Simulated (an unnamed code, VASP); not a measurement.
# KMgF3: VASP beside the unnamed code, part 3 of 3

Wanted: the spread between two codes on one cell, functional and k mesh. The cell is taken from a series of runs on this material, whose earlier steps may have relaxed, scaled, displaced or heated it; both programs get it as it stands.

VASP 6.6.1 and the unnamed code.

So far: The structure; the unnamed code: zone-centre phonons, RPBE; VASP: zone-centre phonons, RPBE.

## Step 3: VASP: zone-centre phonons, RPBE (continued)

Level of this step: RPBE; plane waves and PAW (K_sv, Mg, F) (VASP).

Numbers of over 12 decimals in the logs are rounded to 6 here.

From OUTCAR (step 3):

```text
ion  position               nearest neighbor table
   1  0.500  0.500  0.500-   2 3.58   2 3.58   2 3.58   2 3.58   2 3.58   2 3.58   2 3.58   2 3.58

  LATTYP: Found a simple cubic cell.
 ALAT       =     4.1375418532

 Subroutine GETGRP returns: Found 48 space group operations
 (whereof 48 operations were pure point group operations)

The static configuration has the point symmetry O_h .

 Found     20 irreducible k-points:

   k-points           NKPTS =     20   k-points in BZ     NKDIM =     20   number of bands    NBANDS=     22

   dimension x,y,z NGX =    36 NGY =   36 NGZ =   36
   dimension x,y,z NGXF=    72 NGYF=   72 NGZF=   72

   ENCUT  =  600.0 eV  44.10 Ry    6.64 a.u.   8.26  8.26  8.26*2*pi/ulx,y,z

   NELECT =      32.0000    total number of electrons

 k-points in reciprocal lattice and weights: Automatic mesh
   0.00000000  0.00000000  0.00000000       0.005
   0.16666667  0.00000000  0.00000000       0.028
   0.33333333  0.00000000  0.00000000       0.028
   0.50000000  0.00000000  0.00000000       0.014
   0.16666667  0.16666667  0.00000000       0.056
   0.33333333  0.16666667  0.00000000       0.111
   0.50000000  0.16666667  0.00000000       0.056
   0.33333333  0.33333333  0.00000000       0.056
   0.50000000  0.33333333  0.00000000       0.056
[...]
0.50000000  0.50000000  0.33333333       0.028
   0.50000000  0.50000000  0.50000000       0.005

 average (electrostatic) potential at core
       1 -35.2980       2 -39.6200       3 -77.8539       4 -77.8539       5 -77.8539

  Total       -0.2525374     -0.2525374     -0.2525374      0.0000000     -0.0000000      0.0000000
  in kB       -5.7122758     -5.7122758     -5.7122758      0.0000000     -0.0000000      0.0000000
  external PRESSURE =      -5.7122758 kB  Pullay stress =       0.0000000 kB

  energy-cutoff  :      600.00
  volume of cell :       70.83
      direct lattice vectors                 reciprocal lattice vectors
     4.137541853  0.000000000  0.000000000     0.241689398  0.000000000  0.000000000
     0.000000000  4.137541853  0.000000000     0.000000000  0.241689398  0.000000000
     0.000000000  0.000000000  4.137541853     0.000000000  0.000000000  0.241689398

 POSITION                                       TOTAL-FORCE (eV/Angst)
 -----------------------------------------------------------------------------------
      2.06877      2.06877      2.06877         0.000000      0.000000      0.000000
      0.00000      0.00000      0.00000         0.000000      0.000000      0.000000
      2.06877      0.00000      0.00000         0.000000      0.000000      0.000000
      0.00000      2.06877      0.00000         0.000000      0.000000      0.000000
      0.00000      0.00000      2.06877         0.000000      0.000000      0.000000
 -----------------------------------------------------------------------------------
[...]
2     0.00000    -1.29523    -0.00000
    3     0.00000     0.00000    -0.95674
 ion    5
    1    -0.95674    -0.00000    -0.00000
    2    -0.00000    -0.95674    -0.00000
    3     0.00000     0.00000    -1.29523

 Eigenvectors and eigenvalues of the dynamical matrix
 ----------------------------------------------------

   1 f  =   11.127364 THz    69.915292 2PiTHz  371.168922 cm-1    46.019061 meV
             X         Y         Z           dx          dy          dz
      2.068771  2.068771  2.068771    -0.002077   -0.011086    0.000000
      0.000000  0.000000  0.000000     0.077870    0.415707    0.000000
      2.068771  0.000000  0.000000    -0.158525    0.196173    0.000000
      0.000000  2.068771  0.000000     0.036747   -0.846285    0.000000
      0.000000  0.000000  2.068771     0.036747    0.196173   -0.000000

   2 f  =   11.127364 THz    69.915292 2PiTHz  371.168922 cm-1    46.019061 meV
             X         Y         Z           dx          dy          dz
      2.068771  2.068771  2.068771    -0.000000   -0.000000    0.011279
      0.000000  0.000000  0.000000     0.000000    0.000000   -0.422938
      2.068771  0.000000  0.000000    -0.000000    0.000000   -0.199585
      0.000000  2.068771  0.000000     0.000000   -0.000000   -0.199585
      0.000000  0.000000  2.068771     0.000000    0.000000    0.861004

   3 f  =   11.127364 THz    69.915292 2PiTHz  371.168922 cm-1    46.019061 meV
             X         Y         Z           dx          dy          dz
      2.068771  2.068771  2.068771    -0.011086    0.002077   -0.000000
      0.000000  0.000000  0.000000     0.415707   -0.077870    0.000000
      2.068771  0.000000  0.000000    -0.846285   -0.036747    0.000000
      0.000000  2.068771  0.000000     0.196173    0.158525   -0.000000
      0.000000  0.000000  2.068771     0.196173   -0.036747    0.000000

   4 f  =    8.286519 THz    52.065734 2PiTHz  276.408522 cm-1    34.270274 meV
             X         Y         Z           dx          dy          dz
      2.068771  2.068771  2.068771    -0.040456    0.088711   -0.006590
      0.000000  0.000000  0.000000     0.313301   -0.686996    0.051034
      2.068771  0.000000  0.000000     0.069746    0.400526   -0.029753
      0.000000  2.068771  0.000000    -0.182658   -0.152937   -0.029753
      0.000000  0.000000  2.068771    -0.182658    0.400526    0.011361

   5 f  =    8.286519 THz    52.065734 2PiTHz  276.408522 cm-1    34.270274 meV
             X         Y         Z           dx          dy          dz
      2.068771  2.068771  2.068771    -0.007304   -0.010528   -0.096879
      0.000000  0.000000  0.000000     0.056563    0.081528    0.750253
      2.068771  0.000000  0.000000     0.012592   -0.047532   -0.437406
      0.000000  2.068771  0.000000    -0.032977    0.018149   -0.437406
      0.000000  0.000000  2.068771    -0.032977   -0.047532    0.167019

   6 f  =    8.286519 THz    52.065734 2PiTHz  276.408522 cm-1    34.270274 meV
             X         Y         Z           dx          dy          dz
      2.068771  2.068771  2.068771     0.088655    0.039614   -0.010989
      0.000000  0.000000  0.000000    -0.686563   -0.306782    0.085098
      2.068771  0.000000  0.000000    -0.152840    0.178858   -0.049613
      0.000000  2.068771  0.000000     0.400274   -0.068295   -0.049613
      0.000000  0.000000  2.068771     0.400274    0.178858    0.018944

   7 f  =    5.356804 THz    33.657794 2PiTHz  178.683758 cm-1    22.153953 meV
             X         Y         Z           dx          dy          dz
      2.068771  2.068771  2.068771     0.000000   -0.000000    0.000000
      0.000000  0.000000  0.000000     0.000000   -0.000000    0.000000
      2.068771  0.000000  0.000000     0.000000    0.142061   -0.456165
      0.000000  2.068771  0.000000    -0.521280   -0.000000    0.456165
      0.000000  0.000000  2.068771     0.521280   -0.142061   -0.000000

   8 f  =    5.356804 THz    33.657794 2PiTHz  178.683758 cm-1    22.153953 meV
             X         Y         Z           dx          dy          dz
      2.068771  2.068771  2.068771     0.000000   -0.000000    0.000000
      0.000000  0.000000  0.000000    -0.000000    0.000000   -0.000000
      2.068771  0.000000  0.000000    -0.000000   -0.411800    0.372268
      0.000000  2.068771  0.000000    -0.437992    0.000000   -0.372268
      0.000000  0.000000  2.068771     0.437992    0.411800   -0.000000

   9 f  =    5.356804 THz    33.657794 2PiTHz  178.683758 cm-1    22.153953 meV
             X         Y         Z           dx          dy          dz
      2.068771  2.068771  2.068771     0.000000    0.000000    0.000000
      0.000000  0.000000  0.000000    -0.000000    0.000000   -0.000000
      2.068771  0.000000  0.000000    -0.000000   -0.556991   -0.391574
      0.000000  2.068771  0.000000     0.190868   -0.000000    0.391574
      0.000000  0.000000  2.068771    -0.190868    0.556991   -0.000000

  10 f  =    3.958866 THz    24.874287 2PiTHz  132.053546 cm-1    16.372546 meV
             X         Y         Z           dx          dy          dz
      2.068771  2.068771  2.068771    -0.009365   -0.005357    0.818198
      0.000000  0.000000  0.000000     0.002461    0.001408   -0.214982
      2.068771  0.000000  0.000000     0.003062    0.002135   -0.326049
      0.000000  2.068771  0.000000     0.003732    0.001751   -0.326049
      0.000000  0.000000  2.068771     0.003732    0.002135   -0.267479

  11 f  =    3.958866 THz    24.874287 2PiTHz  132.053546 cm-1    16.372546 meV
             X         Y         Z           dx          dy          dz
      2.068771  2.068771  2.068771    -0.775310    0.261551   -0.007162
      0.000000  0.000000  0.000000     0.203713   -0.068722    0.001882
      2.068771  0.000000  0.000000     0.253458   -0.104227    0.002854
      0.000000  2.068771  0.000000     0.308958   -0.085504    0.002854
      0.000000  0.000000  2.068771     0.308958   -0.104227    0.002341

  12 f  =    3.958866 THz    24.874287 2PiTHz  132.053546 cm-1    16.372546 meV
             X         Y         Z           dx          dy          dz
      2.068771  2.068771  2.068771     0.261481    0.775324    0.008069
      0.000000  0.000000  0.000000    -0.068704   -0.203717   -0.002120
      2.068771  0.000000  0.000000    -0.085481   -0.308963   -0.003215
      0.000000  2.068771  0.000000    -0.104199   -0.253463   -0.003215
      0.000000  0.000000  2.068771    -0.104199   -0.308963   -0.002638

  13 f/i=    0.018441 THz     0.115871 2PiTHz    0.615138 cm-1     0.076267 meV
             X         Y         Z           dx          dy          dz
      2.068771  2.068771  2.068771     0.145329   -0.463994    0.290426
      0.000000  0.000000  0.000000     0.115378   -0.368370    0.230573
      2.068771  0.000000  0.000000     0.102234   -0.326853    0.204586
      0.000000  2.068771  0.000000     0.102375   -0.326403    0.204586
      0.000000  0.000000  2.068771     0.102375   -0.326853    0.204304

  14 f/i=    0.018441 THz     0.115871 2PiTHz    0.615138 cm-1     0.076267 meV
             X         Y         Z           dx          dy          dz
      2.068771  2.068771  2.068771     0.040236   -0.290620   -0.484437
      0.000000  0.000000  0.000000     0.031944   -0.230727   -0.384600
      2.068771  0.000000  0.000000     0.028305   -0.204723   -0.341254
      0.000000  2.068771  0.000000     0.028344   -0.204441   -0.341254
      0.000000  0.000000  2.068771     0.028344   -0.204723   -0.340784

  15 f/i=    0.018441 THz     0.115871 2PiTHz    0.615138 cm-1     0.076267 meV
             X         Y         Z           dx          dy          dz
      2.068771  2.068771  2.068771     0.545911    0.144941   -0.041610
      0.000000  0.000000  0.000000     0.433405    0.115071   -0.033035
      2.068771  0.000000  0.000000     0.384028    0.102102   -0.029312
      0.000000  2.068771  0.000000     0.384558    0.101961   -0.029312
      0.000000  0.000000  2.068771     0.384558    0.102102   -0.029271

 MACROSCOPIC STATIC DIELECTRIC TENSOR IONIC CONTRIBUTION
 ------------------------------------------------------
           5.611574     0.000000     0.000000
           0.000000     5.611574     0.000000
           0.000000     0.000000     5.611574
 ------------------------------------------------------

 ELASTIC MODULI CONTR FROM IONIC RELAXATION (kBar)
 Direction    XX          YY          ZZ          XY          YZ          ZX
 --------------------------------------------------------------------------------
 XX           0.0000      0.0000      0.0000      0.0000      0.0000      0.0000
 YY           0.0000      0.0000      0.0000      0.0000      0.0000      0.0000
 ZZ           0.0000      0.0000      0.0000      0.0000      0.0000      0.0000
 XY           0.0000      0.0000      0.0000      0.0000      0.0000      0.0000
 YZ           0.0000      0.0000      0.0000      0.0000      0.0000      0.0000
 ZX           0.0000      0.0000      0.0000      0.0000      0.0000      0.0000
 --------------------------------------------------------------------------------

 PIEZOELECTRIC TENSOR IONIC CONTR  for field in x, y, z        (C/m^2)
          XX          YY          ZZ          XY          YZ          ZX
  --------------------------------------------------------------------------------
  x     0.00000     0.00000     0.00000     0.00000     0.00000     0.00000
  y     0.00000     0.00000     0.00000     0.00000     0.00000     0.00000
  z     0.00000     0.00000     0.00000     0.00000     0.00000     0.00000
```

## Step 4: Side by side

Known differences besides the potentials themselves: fixed occupations in the unnamed code, narrow Gaussian smearing in VASP; the data sets hold 40 valence electrons in the unnamed code (on its default PAW (the set named soft_2) files) and 32 in VASP; the cutoff is 420 eV in the unnamed code and 600 eV in VASP; the unnamed code makes its cores anew for this functional, VASP keeps those of its PBE data sets. Total energies have different zeros and are not compared.

The two programs side by side:

| quantity | unnamed code | VASP | difference |
| --- | --- | --- | --- |
| ε∞ xx | 2.02 | 2.00 | +1.04 % |
| ε∞ yy | 2.02 | 2.00 | +1.04 % |
| ε∞ zz | 2.02 | 2.00 | +1.04 % |
| Born charge of K1 (mean of the diagonal) (e) | 1.18 | 1.18 | 0.00 |
| Born charge of Mg2 (mean of the diagonal) (e) | 2.05 | 2.03 | +0.01 |
| Born charge of F3 (mean of the diagonal) (e) | -1.08 | -1.07 | -0.01 |
| optical mode 1 to 3 (cm⁻¹) | 129.9 | 132.1 | -1.64 % |
| optical mode 4 to 6 (cm⁻¹) | 177.9 | 178.7 | -0.43 % |
| optical mode 7 to 9 (cm⁻¹) | 274.6 | 276.4 | -0.65 % |
| optical mode 10 to 12 (cm⁻¹) | 370.6 | 371.2 | -0.16 % |

Modes are paired by rising frequency, not by their patterns, so a pair may set unlike modes beside each other; they are those without the splitting of longitudinal modes.

## Step 5: Outcome

```
r.m.s. difference of the optical zone-centre modes, each program's sorted by frequency (zone-centre phonons, RPBE) : 1.5 cm⁻¹
difference in optical mode 1 to 3 (zone-centre phonons, RPBE)                                                      : -1.6 %
```

**Reading.** The r.m.s. difference of the optical zone-centre modes, each program's sorted by frequency is 1.5 cm⁻¹ (zone-centre phonons, RPBE). The data sets hold unlike numbers of valence electrons (40 in the unnamed code and 32 in VASP), so part of the differences may come from the potentials. Among the rows given in per cent, the largest difference of the zone-centre phonons, RPBE pair is in optical mode 1 to 3, -1.6 %. Such differences can come from data sets, numerical settings and the points named under the comparisons, not from the functional's error against experiment.

Measured cost of the runs behind these results (RPBE, KMgF3, 5 atoms, k-mesh 6×6×6), on shared hosts:

| program | run | cutoff | hardware | wall time |
| --- | --- | --- | --- | --- |
| VASP | DFPT phonons and dielectric response | 600 eV | 2 MPI ranks of Intel Xeon 6975P-C (Granite Rapids) | not given |
| unnamed code | DFPT phonons | 420 eV | 8 threads of Intel Xeon at 2.60GHz (Ice Lake) | 11 s |

[Lines on the potential files, build, host, timing and source positions are cut from VASP's logs without a mark.]

[Logs are printed without paths, hosts, clocks, repeated set-up lines and the standing remarks that a program may print on its own settings, such as how far it seeks lower states.]

[Hosts, paths, dates, database ids (printed as entryN), source tags and the programs' standing remarks are cut or masked in the printed files.]

[VASP runs that did not converge can be left out without a line of their own.]
